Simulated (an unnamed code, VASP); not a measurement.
## B27P27H (start site: H_i (antibonding, by P)) in two plane-wave programs

One calculation is typed for both programs; each brings its own data sets. How far apart do they land? Of the first pair: The structure shown is the start of the unnamed-code relaxation below; VASP solves that cell, so the two are compared at the walk's first step.

Program: the unnamed code. Level of theory: plane waves, with VASP 6.6.1 beside it; r2SCAN. Results are calculated unless marked as measured.

## Step 1: Set-up

The cell holds 55 atoms: 27 B, 27 P and 1 H. Cell: a = 9.623 Å, b = 9.623 Å, c = 9.623 Å, α = 60.0°, β = 60.0°, γ = 60.0°. It derives from BP (BP (F-43m)). Nearest the centre at fractional (0.189, 0.523, 0.523): H55 at 0.05 Å, P32 at 1.42 Å, B9 at 1.99 Å, B15 at 2.04 Å, B17 at 2.06 Å, P31 at 2.21 Å, P50 at 2.21 Å, P29 at 2.23 Å. The cell carries charge +1.

## Step 2: unnamed code: relaxation, r2SCAN

The unnamed code runs on its default PAW (the set named soft_2) files.

The two programs are compared at the cell with which this relaxation starts, whose forces are those of its first step.

Contents of input.yaml:

```yaml
crystal:
  lattice:
    - [0.0, 6.8048027, 6.8048027]
    - [6.8048027, 0.0, 6.8048027]
    - [6.8048027, 6.8048027, 0.0]
  atoms:
    - { symbol: B, position: [0.0, 0.0, 0.0] }
    - { symbol: P, position: [0.25, 0.25, 0.25] }
    - { symbol: B, position: [0.0, 0.0, 0.33333333] }
    - { symbol: P, position: [0.25, 0.25, 0.58333333] }
    - { symbol: B, position: [0.0, 0.0, 0.66666667] }
    - { symbol: P, position: [0.25, 0.25, 0.91666667] }
    - { symbol: B, position: [0.0, 0.33333333, 0.0] }
    - { symbol: P, position: [0.25, 0.58333333, 0.25] }
    - { symbol: B, position: [0.0, 0.33333333, 0.33333333] }
    - { symbol: P, position: [0.25, 0.58333333, 0.58333333] }
    - { symbol: B, position: [0.0, 0.33333333, 0.66666667] }
    - { symbol: P, position: [0.25, 0.58333333, 0.91666667] }
    - { symbol: B, position: [0.0, 0.66666667, 0.0] }
    - { symbol: P, position: [0.25, 0.91666667, 0.25] }
    - { symbol: B, position: [0.0, 0.66666667, 0.33333333] }
    - { symbol: P, position: [0.25, 0.91666667, 0.58333333] }
    - { symbol: B, position: [0.0, 0.66666667, 0.66666667] }
    - { symbol: P, position: [0.25, 0.91666667, 0.91666667] }
    - { symbol: B, position: [0.33333333, 0.0, 0.0] }
    - { symbol: P, position: [0.58333333, 0.25, 0.25] }
    - { symbol: B, position: [0.33333333, 0.0, 0.33333333] }
    - { symbol: P, position: [0.58333333, 0.25, 0.58333333] }
    - { symbol: B, position: [0.33333333, 0.0, 0.66666667] }
    - { symbol: P, position: [0.58333333, 0.25, 0.91666667] }
    - { symbol: B, position: [0.33333333, 0.33333333, 0.0] }
    - { symbol: P, position: [0.58333333, 0.58333333, 0.25] }
    - { symbol: B, position: [0.33333333, 0.33333333, 0.33333333] }
    - { symbol: P, position: [0.58333333, 0.58333333, 0.58333333] }
    - { symbol: B, position: [0.33333333, 0.33333333, 0.66666667] }
    - { symbol: P, position: [0.58333333, 0.58333333, 0.91666667] }
    - { symbol: B, position: [0.33333333, 0.66666667, 0.0] }
    - { symbol: P, position: [0.58333333, 0.91666667, 0.25] }
    - { symbol: B, position: [0.33333333, 0.66666667, 0.33333333] }
    - { symbol: P, position: [0.58333333, 0.91666667, 0.58333333] }
    - { symbol: B, position: [0.33333333, 0.66666667, 0.66666667] }
    - { symbol: P, position: [0.58333333, 0.91666667, 0.91666667] }
    - { symbol: B, position: [0.66666667, 0.0, 0.0] }
    - { symbol: P, position: [0.91666667, 0.25, 0.25] }
    - { symbol: B, position: [0.66666667, 0.0, 0.33333333] }
    - { symbol: P, position: [0.91666667, 0.25, 0.58333333] }
    - { symbol: B, position: [0.66666667, 0.0, 0.66666667] }
    - { symbol: P, position: [0.91666667, 0.25, 0.91666667] }
    - { symbol: B, position: [0.66666667, 0.33333333, 0.0] }
    - { symbol: P, position: [0.91666667, 0.58333333, 0.25] }
    - { symbol: B, position: [0.66666667, 0.33333333, 0.33333333] }
    - { symbol: P, position: [0.91666667, 0.58333333, 0.58333333] }
    - { symbol: B, position: [0.66666667, 0.33333333, 0.66666667] }
    - { symbol: P, position: [0.91666667, 0.58333333, 0.91666667] }
    - { symbol: B, position: [0.66666667, 0.66666667, 0.0] }
    - { symbol: P, position: [0.91666667, 0.91666667, 0.25] }
    - { symbol: B, position: [0.66666667, 0.66666667, 0.33333333] }
    - { symbol: P, position: [0.91666667, 0.91666667, 0.58333333] }
    - { symbol: B, position: [0.66666667, 0.66666667, 0.66666667] }
    - { symbol: P, position: [0.91666667, 0.91666667, 0.91666667] }
    - { symbol: H, position: [0.189277, 0.522611, 0.522611] }
  host:
    repeats: [3, 3, 3]
    atoms:
      - { symbol: B, position: [0.0, 0.0, 0.0] }
      - { symbol: P, position: [0.75, 0.75, 0.75] }
total_charge: 1
basis:
  ecutwfc: 500
  xc_grid: 2
hamiltonian:
  xc: r2scan
kpoints:
  mp_grid: { grid: [2, 2, 2], shift: [0.5, 0.5, 0.5] }
scf:
  occupations: { method: fixed }
  max_iter: 60
output:
  forces: true
  charged_corrections:
    epsilon: 9.31
    static_epsilon: 9.42
    defect_position: [0.189277, 0.522611, 0.522611]
relax:
  f_tol: 0.02
  max_steps: 80
  random_displacement: { amplitude: 0.05, seed: 8338 }
checkpoint:
  write: "../qp1.relax.run"
  compress: false
  write_wavefunctions: true
  write_every: 100000
```

Command:

```
$ dft run input.yaml --threads 4 --pin off --max-ram 7536MiB --backend cpu --events-out ev --progress --plain --runs-dir out
```

Numbers of over 12 decimals in the logs are rounded to 6 here.

What it wrote:

```text
Engine: dft, aarch64-unknown-linux-gnu
Pseudopotentials: kind: paw
Pseudopotential: B, paw, valence charge 3, recommended cutoff 500 eV (meta_gga), B.paw
Pseudopotential: P, paw, valence charge 5, recommended cutoff 500 eV (meta_gga), P.paw
Pseudopotential: H, paw, valence charge 1, recommended cutoff 500 eV (meta_gga), H.paw
Functional definition: r2SCAN
  parameter k0 = 0.174
  parameter k1 = 0.065
  parameter a1 = 4.9479
  exchange = r2scan_x(k0 = k0, k1 = k1, a1 = a1)
  correlation = r2scan_c
Crystal: 55 atoms, lattice volume = 630.197 Å³
Basis set: ecut = 500 eV, 16049 PW (Γ), exchange–correlation on 144×144×144 points (8 copies of the dense FFT grid, shifted against one another)
Bands: 163, of which v1, the nominal top of the filled ones, is band 108 counted from 1 (107 counted from 0)
Symmetry: 1 space group operations
k-points: 4 of 8 (time reversal used)
Non-local potential: B, projectors of the file, l = 0: 2, l = 1: 2, l = 2: 1
Non-local potential: P, projectors of the file, l = 0: 2, l = 1: 2, l = 2: 2
Non-local potential: H, projectors of the file, l = 0: 2, l = 1: 1
PAW form: soft (Blöchl's): semilocal exchange-correlation on the pseudo side does not see the compensation charge
PAW frozen core: B, regenerated for the run's functional (the file was generated under x = pbe(κ = 0.804, μ = 0.219515), c = pbe(β = 0.066725))
PAW frozen core: P, regenerated for the run's functional (the file was generated under x = pbe(κ = 0.804, μ = 0.219515), c = pbe(β = 0.066725))
PAW one-centre angular grid: B, 302 points (default); XC on 160 Gauss nodes
PAW one-centre angular grid: P, 302 points (default); XC on 160 Gauss nodes
PAW one-centre angular grid: H, 302 points (default); XC on 160 Gauss nodes
Initial density: superposition of atomic densities (neutral atoms scaled as one to the charged cell's electrons: chi_scale 0, normalization atom), corrected by the library's trained network
Initial wavefunctions: pseudopotential atomic-orbital guess
Functional: x = r2scan, c = r2scan; τ floored in thin density (d = 2e-4 eV/Å³)
SCF iter   1: F=—  HF=-24770.388762 eV  |F-HF|=—  |Δ(HF+E_count)|=         —  Δρ=5.54e-3  dr2=2.20e-1  dr2_τ=3.49e0  ethr=1.77e-3  ⟨swp⟩=5.0  Hψ=2319  notcnv=0  defer=208
preconditioner: auto → Resta (q_TF=auto, 2.282 Å⁻¹)  ε∞=4.6  [insulator: Δε(μ)=0.034 eV  Ē_g=11.482 eV  n_scr=136 (ndim 8)  ℏωp=21.7 eV  f_vac=0.000  ε∞_Penn≈4.6]
SCF iter   2: F=—  HF=-24771.311266 eV  |F-HF|=—  |Δ(HF+E_count)|=   9.23e-1  Δρ=3.51e-3  dr2=6.52e-2  dr2_τ=1.93e-3  ethr=1.02e-4  ⟨swp⟩=3.0  Hψ=1133  notcnv=0  defer=212
SCF iter   3: F=—  HF=-24771.304985 eV  |F-HF|=—  |Δ(HF+E_count)|=   6.28e-3  Δρ=1.79e-3  dr2=1.03e-2  dr2_τ=3.25e-4  ethr=3.02e-5  ⟨swp⟩=3.0  Hψ=678  notcnv=0  defer=212
SCF iter   4: F=—  HF=-24771.305751 eV  |F-HF|=—  |Δ(HF+E_count)|=   7.66e-4  Δρ=5.32e-4  dr2=2.08e-3  dr2_τ=5.74e-5  ethr=4.79e-6  ⟨swp⟩=3.0  Hψ=873  notcnv=0  defer=212
SCF iter   5: F=—  HF=-24771.305357 eV  |F-HF|=—  |Δ(HF+E_count)|=   3.94e-4  Δρ=1.61e-4  dr2=3.67e-4  dr2_τ=6.10e-6  ethr=9.61e-7  ⟨swp⟩=1.5  Hψ=689  notcnv=0  defer=212
SCF iter   6: F=-24771.305311 eV  HF=-24771.305311 eV  |F-HF|=5.83e-7  |Δ(HF+E_count)|=   4.52e-5  Δρ=2.47e-5  dr2=3.66e-6  dr2_τ=2.38e-7  ethr=4.63e-9  ⟨swp⟩=4.0  Hψ=2295  notcnv=0
SCF 1 converged in 6 iterations: F = -24771.305311 eV  dr2 = 3.66e-6
  greatest PAW one-centre occupation: 0.775 electrons in one spin orbital (limit 2), on the P atom at site 45 (counted from 0), in its partial waves of l = 0
relax step   1: F+E_penalty+E_count = -24771.30531090 eV  Δ(F+E_penalty+E_count) = +0.000e0 eV  max|allowed force component| = 1.738e0 eV/Å  Δτ_max = 0.0000 Å  (6 SCF iters, dr2 threshold 1.00e-5 eV, accepted)
Initial density: handed on by an earlier stage of this run
Initial wavefunctions: those handed on with the density
iter 1 solved again at ethr=2.29e-4 eV; its pass at ethr=3.10e-3 eV (dr2=4.95e-1 eV) is discarded
SCF iter   1: F=—  HF=-24772.350002 eV  |F-HF|=—  |Δ(HF+E_count)|=         —  Δρ=7.55e-3  dr2=4.89e-1  dr2_τ=1.18e-1  ethr=2.29e-4  ⟨swp⟩=2.0  Hψ=2329  notcnv=0  defer=212
preconditioner: auto → Resta (q_TF=auto, 2.282 Å⁻¹)  ε∞=4.6  [insulator: Δε(μ)=0.122 eV  Ē_g=11.425 eV  n_scr=136 (ndim 8)  ℏωp=21.7 eV  f_vac=0.000  ε∞_Penn≈4.6]
SCF iter   2: F=—  HF=-24772.390221 eV  |F-HF|=—  |Δ(HF+E_count)|=   4.02e-2  Δρ=3.91e-3  dr2=1.17e-1  dr2_τ=2.84e-3  ethr=2.27e-4  ⟨swp⟩=2.8  Hψ=685  notcnv=0  defer=212
SCF iter   3: F=—  HF=-24772.384849 eV  |F-HF|=—  |Δ(HF+E_count)|=   5.37e-3  Δρ=2.53e-3  dr2=4.78e-2  dr2_τ=8.27e-4  ethr=5.44e-5  ⟨swp⟩=3.8  Hψ=792  notcnv=0  defer=212
SCF iter   4: F=—  HF=-24772.385373 eV  |F-HF|=—  |Δ(HF+E_count)|=   5.25e-4  Δρ=9.53e-4  dr2=1.52e-2  dr2_τ=1.49e-4  ethr=2.21e-5  ⟨swp⟩=3.8  Hψ=1001  notcnv=0  defer=212
[...]
k-point 2: bands = [... 104 lower, 7.8567, 8.0144, 8.4974, 8.6831, 10.6105, 11.2528, 11.7993, 11.9387, ... 51 higher]
  k-point 3: bands = [... 104 lower, 7.8719, 8.0266, 8.4924, 8.6730, 10.7361, 11.1871, 11.8546, 11.9440, ... 51 higher]
--- Relaxed structure (13 steps of the walk, 13 accepted, 0 SCFs on fresh bases) ---
  F+E_penalty+E_count = -24773.96387903 eV   max|allowed force component| = 1.578e-2 eV/Å
  atoms:
    - { symbol: B, position: [0.00224541, -0.000857192, -0.00207605] }
    - { symbol: P, position: [0.253042, 0.248971, 0.247710] }
    - { symbol: B, position: [0.00394855, -0.00236279, 0.330178] }
    - { symbol: P, position: [0.252123, 0.250577, 0.580194] }
    - { symbol: B, position: [0.00210418, -0.000913326, 0.665296] }
    - { symbol: P, position: [0.253870, 0.248634, 0.914563] }
    - { symbol: B, position: [0.00403001, 0.331136, -0.00344093] }
    - { symbol: P, position: [0.252441, 0.581409, 0.249164] }
    - { symbol: B, position: [0.00340824, 0.332079, 0.330838] }
    - { symbol: P, position: [0.289852, 0.570025, 0.568868] }
    - { symbol: B, position: [0.00140535, 0.333227, 0.665451] }
    - { symbol: P, position: [0.251701, 0.581557, 0.916491] }
    - { symbol: B, position: [0.00236353, 0.666543, -0.00235059] }
    - { symbol: P, position: [0.253949, 0.915520, 0.247634] }
    - { symbol: B, position: [0.00155615, 0.666664, 0.331938] }
    - { symbol: P, position: [0.251517, 0.917878, 0.580260] }
    - { symbol: B, position: [-0.032443, 0.677497, 0.675998] }
    - { symbol: P, position: [0.251666, 0.916185, 0.914924] }
    - { symbol: B, position: [0.336232, -0.00130206, -0.00234794] }
    - { symbol: P, position: [0.586313, 0.248734, 0.247423] }
    - { symbol: B, position: [0.336501, -0.000773518, 0.330810] }
    - { symbol: P, position: [0.590988, 0.245964, 0.579618] }
    - { symbol: B, position: [0.334126, 0.000425434, 0.665174] }
    - { symbol: P, position: [0.586149, 0.248704, 0.914558] }
    - { symbol: B, position: [0.336494, 0.332076, -0.00203781] }
    - { symbol: P, position: [0.591737, 0.580899, 0.244019] }
    - { symbol: B, position: [0.336521, 0.332188, 0.330928] }
    - { symbol: P, position: [0.585963, 0.581318, 0.579797] }
    - { symbol: B, position: [0.342568, 0.326259, 0.664545] }
    - { symbol: P, position: [0.583713, 0.581979, 0.915739] }
    - { symbol: B, position: [0.334325, 0.666454, -0.000970161] }
    - { symbol: P, position: [0.586175, 0.915872, 0.247364] }
    - { symbol: B, position: [0.343637, 0.665453, 0.324531] }
    - { symbol: P, position: [0.583511, 0.917229, 0.580672] }
    - { symbol: B, position: [0.334326, 0.668509, 0.667096] }
    - { symbol: P, position: [0.585827, 0.915872, 0.914508] }
    - { symbol: B, position: [0.669218, -0.000954949, -0.00228671] }
    - { symbol: P, position: [0.921630, 0.247863, 0.246757] }
    - { symbol: B, position: [0.668966, -0.000855133, 0.331014] }
    - { symbol: P, position: [0.919879, 0.249070, 0.580735] }
    - { symbol: B, position: [0.667943, -0.00143894, 0.664956] }
    - { symbol: P, position: [0.918707, 0.248811, 0.914750] }
    - { symbol: B, position: [0.668986, 0.332317, -0.00217799] }
    - { symbol: P, position: [0.920086, 0.581981, 0.247675] }
    - { symbol: B, position: [0.671931, 0.330880, 0.329536] }
    - { symbol: P, position: [0.907777, 0.583080, 0.581841] }
    - { symbol: B, position: [0.670132, 0.331337, 0.664782] }
    - { symbol: P, position: [0.917372, 0.580557, 0.918719] }
    - { symbol: B, position: [0.668626, 0.666249, -0.00340586] }
    - { symbol: P, position: [0.918709, 0.915977, 0.247606] }
    - { symbol: B, position: [0.670359, 0.666119, 0.329818] }
    - { symbol: P, position: [0.916487, 0.920468, 0.579635] }
    - { symbol: B, position: [0.660880, 0.667899, 0.666478] }
    - { symbol: P, position: [0.918768, 0.916010, 0.914732] }
    - { symbol: H, position: [0.114667, 0.600771, 0.588956] }
```

Wall time 4.8 min (4 threads of Arm Neoverse V1, shared host); peak memory 3 GiB.

(Continued in part 2 of 2.)

[Lines on the potential files, build, host, timing and source positions are cut from VASP's logs without a mark.]

[Logs are printed without paths, hosts, clocks, repeated set-up lines and the standing remarks that a program may print on its own settings, such as how far it seeks lower states.]

[Hosts, paths, dates, database ids (printed as entryN), source tags and the programs' standing remarks are cut or masked in the printed files.]

[VASP runs that did not converge can be left out without a line of their own.]
